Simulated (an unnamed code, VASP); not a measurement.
# AlAs in two plane-wave programs, part 2 of 2

Aim: how closely do two programs agree when they are given the same cell, functional and k mesh? The cell is taken from a series of VASP runs on this material, whose earlier steps may have relaxed, scaled or displaced it; both programs get it as it stands.

VASP 6.6.1 and the unnamed code.

So far. Step 4 (Differences): The walks stopped with 0.00 GPa left in the unnamed code and 0.00 GPa in VASP; each walk ends within a tolerance, so the volume difference is uncertain by about these residues over the bulk modulus, most in soft cells.

### 6. VASP: band structure, HSE06

Level of this step: HSE06; plane waves and PAW (As, Al) (VASP).

The same cell, functional, mesh and smearing now go to VASP, with its own data sets and cutoff.

The run reads the wave functions of an earlier VASP run, which isn't shown here.

File INCAR:

```
SYSTEM = AlAs
PREC = Accurate
ENCUT = 350
EDIFF = 1E-06
NELM = 100
ISMEAR = 0
SIGMA = 0.03
LREAL = .FALSE.
ALGO = Normal
LHFCALC = .TRUE.
AEXX = 0.25
GGA = PE
HFSCREEN = 0.2
LASPH = .TRUE.
NBANDS = 10
PRECFOCK = Fast
LORBIT = 11
LWAVE = .FALSE.
LCHARG = .FALSE.
KPAR = 4
```

File POSCAR:

```
AlAs
1.0
    0.0000000000      2.8304000000      2.8304000000
    2.8304000000      0.0000000000      2.8304000000
    2.8304000000      2.8304000000      0.0000000000
As Al
1 1
Direct
    0.7500000000      0.7500000000      0.7500000000
    0.0000000000      0.0000000000      0.0000000000
```

File KPOINTS:

```
Automatic mesh
0
Gamma
5 5 5
0 0 0
```

File KPOINTS_OPT:

```
Line mode
10
Line-mode
Reciprocal
  0.00000000   0.00000000   0.00000000 GAMMA
  0.50000000   0.00000000   0.50000000 X

  0.50000000   0.00000000   0.50000000 X
  0.50000000   0.25000000   0.75000000 W

  0.50000000   0.25000000   0.75000000 W
  0.37500000   0.37500000   0.75000000 K

  0.37500000   0.37500000   0.75000000 K
  0.00000000   0.00000000   0.00000000 GAMMA

  0.00000000   0.00000000   0.00000000 GAMMA
  0.50000000   0.50000000   0.50000000 L

  0.50000000   0.50000000   0.50000000 L
  0.62500000   0.25000000   0.62500000 U

  0.62500000   0.25000000   0.62500000 U
  0.50000000   0.25000000   0.75000000 W

  0.50000000   0.25000000   0.75000000 W
  0.50000000   0.50000000   0.50000000 L

  0.50000000   0.50000000   0.50000000 L
  0.37500000   0.37500000   0.75000000 K

  0.62500000   0.25000000   0.62500000 U
  0.50000000   0.00000000   0.50000000 X
```

Potentials, in the order of the species: As and Al (PBE family, release 64).

Command:

```
$ mpirun -np 4 vasp_std
```

Numbers of over 12 decimals in the logs are rounded to 6 here.

The program printed:

```text
[banner, memory and clock lines left out]
running    4 mpi-ranks, on    1 nodes
[...]
LDA part: xc-table for (Slater+PW92), standard interpolation
 found WAVECAR, reading the header
 POSCAR, INCAR and KPOINTS ok, starting setup
[...]
reading WAVECAR
 the WAVECAR file was read successfully
 initial charge from wavefunction
 entering main loop
       N       E                     dE             d eps       ncg     rms          rms(c)
DAV:   1    -0.109693117302E+02   -0.10969E+02   -0.11457E+00   276   0.578E+00    0.959E+00
DAV:   3    -0.109733958003E+02    0.16042E-02   -0.63714E-04   218   0.159E-01    0.371E+00
DAV:   4    -0.109727917054E+02    0.60409E-03   -0.17626E-04   208   0.767E-02    0.216E+00
DAV:   5    -0.109725821650E+02    0.20954E-03   -0.65189E-05   214   0.462E-02    0.123E+00
DAV:   6    -0.109725108026E+02    0.71362E-04   -0.22733E-05   224   0.281E-02    0.701E-01
DAV:   7    -0.109724879861E+02    0.22816E-04   -0.77784E-06   220   0.168E-02    0.396E-01
DAV:   8    -0.109724812760E+02    0.67101E-05   -0.28092E-06   218   0.103E-02    0.224E-01
DAV:   9    -0.109724798910E+02    0.13850E-05   -0.99000E-07   180   0.635E-03    0.128E-01
DAV:  10    -0.109724796166E+02    0.27444E-06   -0.42857E-07   110   0.438E-03
   1 F= -.10972480E+02 E0= -.10972480E+02  d E =-.107192E-20
 Start KPOINTS_OPT (optional k-point list driver)
k-point batch [1-10\100]
       N       E                     dE             ncg
DAV:   1     0.157467098530E+03   -0.10981E+04      200
DAV:   2    -0.685473180407E+02   -0.22601E+03      270
DAV:   3    -0.848617364990E+02   -0.16314E+02      264
DAV:   4    -0.850107052001E+02   -0.14897E+00      248
DAV:   5    -0.850123101288E+02   -0.16049E-02      252
DAV:   6    -0.850123557774E+02   -0.45649E-04      252
DAV:   7    -0.850123577235E+02   -0.19461E-05      240
DAV:   8    -0.850123577966E+02   -0.73086E-07      180
[...]
k-point batch [91-100\100]
       N       E                     dE             ncg
DAV:   1     0.390604951855E+02   -0.23090E+04      200
DAV:   2    -0.154135526670E+03   -0.19320E+03      238
DAV:   3    -0.164870875273E+03   -0.10735E+02      292
DAV:   4    -0.164981781368E+03   -0.11091E+00      254
DAV:   5    -0.164982840416E+03   -0.10590E-02      282
DAV:   6    -0.164982867954E+03   -0.27538E-04      288
DAV:   7    -0.164982868453E+03   -0.49944E-06      272
```

From OUTCAR (step 6):

```text
 POSITION                                       TOTAL-FORCE (eV/Angst)
 -----------------------------------------------------------------------------------
      4.24560      4.24560      4.24560        -0.000000     -0.000000     -0.000000
      0.00000      0.00000      0.00000         0.000000      0.000000      0.000000
 -----------------------------------------------------------------------------------
    total drift:                                0.000000      0.000002      0.000001

  FREE ENERGIE OF THE ION-ELECTRON SYSTEM (eV)
  ---------------------------------------------------
  free  energy   TOTEN  =       -10.9724796166 eV

  energy  without entropy=      -10.9724796166  energy(sigma->0) =      -10.97247962

[... 3 further parts left out ...]
[key lines of the parts left out:]
E-fermi :   3.6141
```

### 7. Differences

What differs besides the data sets and the points named for the pairs above, as far as they apply: exact exchange at q = 0 is treated differently, which shows on coarse meshes; VASP keeps PBE cores, the unnamed code makes them for the functional; the cutoff is 420 eV in the unnamed code and 350 eV in VASP; VASP takes a coarser grid for exact exchange (PRECFOCK = Fast). Total energies have different zeros and are not compared.

The two programs side by side:

```csv
quantity,unnamed code,VASP,difference
gap over the path points (eV),2.098,2.107,-0.010
```

Levels at points of the path, from each program's valence-band top (eV; 3 filled, then empty):

```csv
k (reciprocal lattice),unnamed code,VASP
0.000 0.000 0.000,0.00 0.00 0.00 2.98 5.18 5.18,0.00 0.00 0.00 2.96 5.17 5.17
0.500 0.000 0.500,-5.96 -2.38 -2.38 2.10 3.01 11.66,-5.98 -2.38 -2.38 2.11 3.01 11.68
0.500 0.222 0.722,-5.59 -3.42 -3.03 4.89 6.14 7.00,-5.61 -3.42 -3.03 4.90 6.14 7.00
0.403 0.347 0.750,-5.66 -3.69 -2.10 3.17 5.88 8.68,-5.68 -3.69 -2.10 3.17 5.88 8.68
0.125 0.125 0.250,-2.59 -1.12 -0.18 4.38 5.30 5.62,-2.60 -1.12 -0.18 4.36 5.30 5.61
0.278 0.278 0.278,-4.09 -0.59 -0.59 3.38 5.84 5.84,-4.10 -0.59 -0.59 3.36 5.83 5.83
0.556 0.389 0.556,-5.89 -2.41 -1.28 3.83 5.65 6.58,-5.91 -2.41 -1.28 3.83 5.64 6.59
0.583 0.250 0.667,-5.65 -3.66 -2.24 3.41 5.91 8.31,-5.67 -3.66 -2.24 3.42 5.91 8.31
0.500 0.306 0.694,-5.57 -3.58 -2.55 4.89 5.87 7.28,-5.59 -3.58 -2.55 4.90 5.87 7.27
0.486 0.486 0.528,-6.10 -1.04 -0.93 3.10 5.50 5.63,-6.11 -1.05 -0.93 3.08 5.50 5.64
```

Among the levels compared at these points, filled levels agree within 24 meV and empty ones within 23 meV.

### 8. What came out

```yaml
difference_in_volume_relaxation_of_cell_and_atoms_lda: -0.45 %
difference_in_gap_over_the_path_points_band_structure_hse06: -0.0097 eV
```

In words: The difference in volume is -0.45 % (relaxation of cell and atoms, LDA), within the 1.2 % picked in this series as the mark of a large difference, as far as the stopping tolerances let one tell. How closely two codes agree says nothing of how well the functional describes the real material.

[Lines on the potential files, build, host, timing and source positions are cut from VASP's logs without a mark.]

[Logs are printed without paths, hosts, clocks, repeated set-up lines and the standing remarks that a program may print on its own settings, such as how far it seeks lower states.]

[Hosts, paths, dates, database ids (printed as entryN), source tags and the programs' standing remarks are cut or masked in the printed files.]
